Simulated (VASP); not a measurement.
# TlIO3 (R3m) in VASP: further runs

Runs on TlIO3. Level: r2SCAN. Tasks: single point.

Program: VASP 6.6.1. These are calculated values, not measurements. Logs are shortened: lines on timing, memory, paths and dates and some standing lists are left out, and cuts for length are marked.

### 1 The cell of the first run

The structure is trigonal, space group R3m (No. 160). The conventional cell has a = 6.258 Å, b = 6.258 Å, c = 7.863 Å, α = 90.00°, β = 90.00°, γ = 120.00°. Tl (site symmetry 3m) has 12 O at 2.94 to 3.49 Å and 8 I at 3.83 to 3.96 Å within 4.0 Å. Within 2.4 Å of I (site symmetry 3m) lie 3 O at 1.82 Å. O (site symmetry m) has 1 I at 1.82 Å within 2.4 Å.

### 2 Single point, r2SCAN

Input file POSCAR:

```
TlIO3
1.0
    3.1290862251      1.8065787744      2.6208670418
   -3.1290862251      1.8065787744      2.6208670418
    0.0000000000     -3.6131575487      2.6208670418
Tl I O
1 1 3
Direct
    0.0045146914      0.0045146914      0.0045146914
    0.5012591162      0.5012591162      0.5012591162
    0.9070071773      0.4624595126      0.4624595126
    0.4624595126      0.9070071773      0.4624595126
    0.4624595126      0.4624595126      0.9070071773
```

Input file INCAR.step1:

```
  ALGO = Normal
  EDIFF = 1E-4
  ENCUT = 520
  GGA = PE
  ISMEAR = 0
  LASPH = True
  LCHARG = False
  LREAL = False
  LWAVE = True
  NBANDS = 27
  NELM = 100
  PREC = Accurate
  SIGMA = 0.2
```

Input file INCAR.step2:

```
  ALGO = Normal
  EDIFF = 1E-7
  ENCUT = 520
  ISIF = 2
  ISMEAR = 0
  ISTART = 1
  LASPH = True
  LCHARG = False
  LMIXTAU = True
  LREAL = False
  LWAVE = False
  METAGGA = R2SCAN
  NBANDS = 27
  NELM = 100
  PREC = Accurate
  SIGMA = 0.2
```

Input file KPOINTS:

```
k-points
0
Gamma
  4 4 4
```

Potentials or basis: VASP PAW PBE potentials, release 64 (Tl_d, I, O).

Started as:

```sh
$ cat potpaw_PBE.64/Tl_d/POTCAR potpaw_PBE.64/I/POTCAR potpaw_PBE.64/O/POTCAR > POTCAR
$ cp INCAR.step1 INCAR
$ mpirun -np 1 vasp_std > vasp.out
$ cp INCAR.step2 INCAR
$ mpirun -np 1 vasp_std > vasp.out
```

OUTCAR:

```text
EDIFF = 1E-7
   ENCUT = 520
   ISIF = 2
   ISMEAR = 0
   ISTART = 1
   LASPH = True
   LREAL = False
   METAGGA = R2SCAN
   NELM = 100
   PREC = Accurate

 ion  position               nearest neighbor table
   1  0.005  0.005  0.005-   3 2.94   4 2.94   5 2.94   2 3.83   2 3.83   2 3.83   2 3.85   2 3.85
                             2 3.85
   2  0.501  0.501  0.501-   5 1.82   4 1.82   3 1.82   5 2.67   4 2.67   3 2.67   1 3.83   1 3.83
                             1 3.83   1 3.85   1 3.85   1 3.85
   3  0.907  0.462  0.462-   2 1.82   2 2.67   1 2.94
   4  0.462  0.907  0.462-   2 1.82   2 2.67   1 2.94
   5  0.462  0.462  0.907-   2 1.82   2 2.67   1 2.94

  LATTYP: Found a trigonal (rhomboedric) cell.
 ALAT       =     4.4636141772
 COS(alpha) =     0.0171397741

  Lattice vectors:

 A1 = (   3.1290862251,   1.8065787744,   2.6208670418)
 A2 = (  -3.1290862251,   1.8065787744,   2.6208670418)
 A3 = (   0.0000000000,  -3.6131575487,   2.6208670418)

Analysis of symmetry for initial positions (statically):
=====================================================================
 Subroutine PRICEL returns:
 Original cell was already a primitive cell.

 Routine SETGRP: Setting up the symmetry group for a
 trigonal (rhombohedral) supercell.

 Subroutine GETGRP returns: Found  6 space group operations
 (whereof  6 operations were pure point group operations)
 out of a pool of 12 trial point group operations.

The static configuration has the point symmetry C_3v.

Analysis of symmetry for dynamics (positions and initial velocities):
=====================================================================
 Subroutine PRICEL returns:
 Original cell was already a primitive cell.

 Routine SETGRP: Setting up the symmetry group for a
 trigonal (rhombohedral) supercell.

 Subroutine GETGRP returns: Found  6 space group operations
 (whereof  6 operations were pure point group operations)
 out of a pool of 12 trial point group operations.

The dynamic configuration has the point symmetry C_3v.

 Subroutine INISYM returns: Found  6 space group operations
 (whereof  6 operations are pure point group operations),
 and found     1 'primitive' translations

----------------------------------------------------------------------------------------

                                     Primitive cell

  volume of cell :      88.8936

  direct lattice vectors                    reciprocal lattice vectors
     3.129086225  1.806578774  2.620867042     0.159791058  0.092255411  0.127184374
    -3.129086225  1.806578774  2.620867042    -0.159791058  0.092255411  0.127184374
     0.000000000 -3.613157549  2.620867042     0.000000000 -0.184510821  0.127184374

  length of vectors
     4.463614177  4.463614177  4.463614177     0.224098434  0.224098434  0.224098434

  position of ions in fractional coordinates (direct lattice)
     0.004514691  0.004514691  0.004514691
     0.501259116  0.501259116  0.501259116
     0.907007177  0.462459513  0.462459513
     0.462459513  0.907007177  0.462459513
     0.462459513  0.462459513  0.907007177

  ion indices of the primitive-cell ions
   primitive index   ion index
                 1           1
                 2           2
                 3           3
                 4           4
                 5           5

----------------------------------------------------------------------------------------

 KPOINTS: k-points

Automatic generation of k-mesh.
 Grid dimensions read from file:
 generate k-points for:    4    4    4

 Generating k-lattice:

  Cartesian coordinates                     Fractional coordinates (reciprocal lattice)
     0.039947765  0.023063853  0.031796093     0.250000000  0.000000000  0.000000000
    -0.039947765  0.023063853  0.031796093     0.000000000  0.250000000  0.000000000
     0.000000000 -0.046127705  0.031796093    -0.000000000 -0.000000000  0.250000000

  Length of vectors
     0.056024608  0.056024608  0.056024608

  Shift w.r.t. Gamma in fractional coordinates (k-lattice)
     0.000000000  0.000000000  0.000000000

 Subroutine IBZKPT returns following result:
 ===========================================

 Found     13 irreducible k-points:

 Following reciprocal coordinates:
            Coordinates               Weight
  0.000000  0.000000  0.000000      1.000000
  0.250000  0.000000 -0.000000      6.000000
  0.500000  0.000000 -0.000000      3.000000
  0.250000  0.250000 -0.000000      6.000000
  0.500000  0.250000  0.000000     12.000000
 -0.250000  0.250000  0.000000      6.000000
  0.500000  0.500000 -0.000000      3.000000
  0.250000  0.250000  0.250000      2.000000
  0.500000  0.250000  0.250000      6.000000
 -0.250000  0.250000  0.250000      6.000000
  0.500000  0.500000  0.250000      6.000000
 -0.250000  0.500000  0.250000      6.000000
  0.500000  0.500000  0.500000      1.000000
   k-points           NKPTS =     13   k-points in BZ     NKDIM =     13   number of bands    NBANDS=     27
   number of dos      NEDOS =    301   number of ions     NIONS =      5
   total plane-waves  NPLWV =  46656
   dimension x,y,z NGX =    36 NGY =   36 NGZ =   36
   dimension x,y,z NGXF=    72 NGYF=   72 NGZF=   72
   ions per type =               1   1   3
   NGX,Y,Z   is equivalent  to a cutoff of  13.41, 13.41, 13.41 a.u.
   NGXF,Y,Z  is equivalent  to a cutoff of  26.82, 26.82, 26.82 a.u.
 SYSTEM =  unknown system
   PREC   = accura    normal or accurate (medium, high low for compatibility)
   ISTART =      1    job   : 0-new  1-cont  2-samecut
   ICHARG =      0    charge: 1-file 2-atom 10-const
   ISPIN  =      1    spin polarized calculation?
   LNONCOLLINEAR =      F non collinear calculations
   LSORBIT =      F    spin-orbit coupling
   LASPH  =      T    aspherical Exc in radial PAW
   ENCUT  =  520.0 eV  38.22 Ry    6.18 a.u.   8.30  8.30  8.30*2*pi/ulx,y,z
   NELM   =    100;   NELMIN=  2; NELMDL=  0     # of ELM steps
   EDIFF  = 0.1E-06   stopping-criterion for ELM
   LREAL  =      F    real-space projection
   EDIFFG = 0.1E-05   stopping-criterion for IOM
   NSW    =      0    number of steps for IOM
   IBRION =     -1    ionic relax: 0-MD 1-quasi-New 2-CG
   NFREE  =      0    steps in history (QN), initial steepest desc. (CG)
   ISIF   =      2    stress and relaxation
   ISYM   =      2    0-nonsym 1-usesym 2-fastsym
   POTIM  = 0.5000    time-step for ionic-motion
   TEBEG  =    0.0;   TEEND  =   0.0 temperature during run
   PSTRESS=    0.0 pullay stress
   NELECT =      38.0000    total number of electrons
   NUPDOWN=      -1.0000    fix difference up-down
   EMIN   =  10.00;   EMAX   =-10.00  energy-range for DOS
   EFERMI =   0.00;   METHOD = LEGACY
   ISMEAR =     0;   SIGMA  =   0.20  broadening in eV -4-tet -1-fermi 0-gaus
   EFERMI_NEDOS =   21; number of points for ismear=-14 and -15
   IALGO  =     38    algorithm
   IMIX   =      4    mixing-type and parameters
     AMIX     =   0.40;   BMIX     =  1.00
     AMIX_MAG =   1.60;   BMIX_MAG =  1.00
  volume/ion in A,a.u.               =      17.78       119.98
  Fermi-wavevector in a.u.,A,eV,Ry     =   1.233235  2.330476 20.692670  1.520868
  Thomas-Fermi vector in A             =   2.367973
   LORBIT       =      0    0 simple, 1 ext, 2 COOP (PROOUT), +10 PAW based schemes
   METAGGA = R2SCAN    functional components
   LHFCALC =     F    Hartree Fock is set to
   AEXX    =    0.0000 exact exchange contribution
   IVDW    =     0    specifies the selected vdW correction
   LEPSILON=     F    determine dielectric tensor
   LRPA    =     F    only Hartree local field effects (RPA)
 non-spin polarized calculation
 Gauss-broadening in eV      SIGMA  =   0.20
  energy-cutoff  :      520.00
  volume of cell :       88.89
 maximum number of plane-waves:      2427
 NGX is ok and might be reduce to    36
   NGX = 17   NGY = 17   NGZ = 17

 number of electron      37.9999998 magnetization

 Free energy of the ion-electron system (eV)
  ---------------------------------------------------
  ext. energy  EPLUGINS =         0.00000000
  ---------------------------------------------------
  free energy    TOTEN  =       -98.63058238 eV

  energy without entropy =      -98.63058238  energy(sigma->0) =      -98.63058238

 E-fermi :   4.0172     XC(G=0): -10.2151

 val. band max:        3.1335868389   @ k =   0.5000   0.5000   0.5000
 cond. band min:       6.0779030587   @ k =   0.5000   0.5000   0.5000
 fundamental gap:      2.9443162198
 Fermi energy:         4.0171916442

 k-point     1 :       0.0000    0.0000    0.0000
  band No.  band energies     occupation
      1     -18.1362      2.00000
      2     -15.1618      2.00000
      3     -15.1618      2.00000
      4      -6.4800      2.00000
      5      -6.2553      2.00000
      6      -6.2553      2.00000
[... 19 lines left out ...]
     26      13.6386      0.00000
     27      13.6386      0.00000

 k-point     2 :       0.2500    0.0000   -0.0000
  band No.  band energies     occupation
      1     -18.0408      2.00000
      2     -15.3023      2.00000
      3     -15.1582      2.00000
      4      -7.0468      2.00000
      5      -6.2637      2.00000
      6      -6.2369      2.00000
[... 19 lines left out ...]
     26      13.8657      0.00000
     27      14.0242      0.00000

 k-point     3 :       0.5000    0.0000   -0.0000
  band No.  band energies     occupation
      1     -17.9346      2.00000
      2     -15.4552      2.00000
      3     -15.1547      2.00000
      4      -7.4242      2.00000
      5      -6.2641      2.00000
      6      -6.2594      2.00000
[... 264 lines left out ...]
      1     -17.7530      2.00000
      2     -15.4670      2.00000
      3     -15.3466      2.00000
      4      -8.4489      2.00000
      5      -6.2491      2.00000
      6      -6.2218      2.00000
[... 19 lines left out ...]
     26      15.1729      0.00000
     27      16.0484      0.00000

 k-point    13 :       0.5000    0.5000    0.5000
  band No.  band energies     occupation
      1     -17.5597      2.00000
      2     -15.4992      2.00000
      3     -15.4992      2.00000
      4      -9.2558      2.00000
      5      -6.2034      2.00000
      6      -6.2034      2.00000
[... 19 lines left out ...]
     26      16.8660      0.00000
     27      17.2427      0.00000

------------------------ aborting loop because EDIFF is reached ----------------------------------------

  FORCE on cell =-STRESS in cart. coord.  units (eV):
  Direction    XX          YY          ZZ          XY          YZ          ZX
  --------------------------------------------------------------------------------------
  -------------------------------------------------------------------------------------
  Total        0.4017099      0.4017099      0.5082251      0.0000000      0.0000000      0.0000000
  in kB        7.2402322      7.2402322      9.1600117      0.0000000      0.0000000      0.0000000
  external PRESSURE =       7.8801587 kB  Pullay stress =       0.0000000 kB

 VOLUME and BASIS-vectors are now :
 -----------------------------------------------------------------------------
  energy-cutoff  :      520.00
  volume of cell :       88.89
      direct lattice vectors                 reciprocal lattice vectors
     3.129086225  1.806578774  2.620867042     0.159791058  0.092255411  0.127184374
    -3.129086225  1.806578774  2.620867042    -0.159791058  0.092255411  0.127184374
     0.000000000 -3.613157549  2.620867042     0.000000000 -0.184510821  0.127184374

 POSITION                                       TOTAL-FORCE (eV/Angst)
 -----------------------------------------------------------------------------------
      0.00000      0.00000      0.03550         0.000000      0.000000      0.001526
      0.00000      0.00000      3.94120         0.000000      0.000000      0.094154
      1.39103      0.80311      4.80124        -0.095111     -0.054912     -0.031893
     -1.39103      0.80311      4.80124         0.095111     -0.054912     -0.031893
      0.00000     -1.60622      4.80124         0.000000      0.109824     -0.031893
 -----------------------------------------------------------------------------------
    total drift:                                0.000000      0.000000     -0.000560

  FREE ENERGIE OF THE ION-ELECTRON SYSTEM (eV)
  ---------------------------------------------------
  free  energy   TOTEN  =       -98.6305823806 eV

  energy  without entropy=      -98.6305823806  energy(sigma->0) =      -98.63058238
```

It took 3.5 min on 1 thread of Intel Xeon 8259CL, shared host; peak memory 0.23 GiB.

Results:

- Free energy: -98.6306 eV
- Pressure: 0.8 GPa
- Largest force: 0.114 eV/Å
- Band gap on the k mesh: 2.94 eV

Forces on the atoms (eV/Å):
```
Tl   0.000  0.000  0.002
I    0.000  0.000  0.094
O   -0.095 -0.055 -0.032
O    0.095 -0.055 -0.032
O    0.000  0.110 -0.032
```

Caveat: the PAW data sets were made with another functional, which shifts forces and pressure a little; spin-orbit coupling is left out, which moves the levels of the heavy elements. A k mesh can miss the band edges.

(Part 1 of 2 ends here.)
